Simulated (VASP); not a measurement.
A run of VASP 6.6.1:

File INCAR:

```
PREC = Accurate
ENCUT = 600
EDIFF = 1E-7
ISMEAR = 1
SIGMA = 0.1
LREAL = False
LASPH = True
NELM = 100
ALGO = Normal
ISIF = 3
LWAVE = False
LCHARG = False
METAGGA = R2SCAN
LMIXTAU = True
LUSE_VDW = True
IVDW_NL = 2
BPARAM = 11.95
CPARAM = 0.0093
IBRION = 2
NSW = 60
EDIFFG = -0.02
```

File KPOINTS:

```
Automatic mesh
0
Gamma
  7 7 7
```

POSCAR

```
InBi
1.0
    0.0000000000      3.3835383100      3.3835383100
    3.3835383100      0.0000000000      3.3835383100
    3.3835383100      3.3835383100      0.0000000000
Bi In
1 1
Direct
    0.7500000000      0.7500000000      0.7500000000
    0.0000000000      0.0000000000      0.0000000000
```

Potentials or basis: VASP PAW PBE potentials, release 64 (Bi_d, In_d).

Run with:

```console
$ cat potpaw_PBE.64/Bi_d/POTCAR potpaw_PBE.64/In_d/POTCAR > POTCAR
$ mpirun -np 1 vasp_std > vasp.out
```

Hardware: 1 thread of Intel(R) Xeon(R) 6975P-C (Granite Rapids), on a shared host.

**Question.** Estimate the wall time of this run.

**Answer.** It took 8.2 min on 1 thread of Intel(R) Xeon(R) 6975P-C (Granite Rapids), on a shared host, peak memory 0.51 GiB. Counts: scf iterations 51, k points 20, ion steps 3.
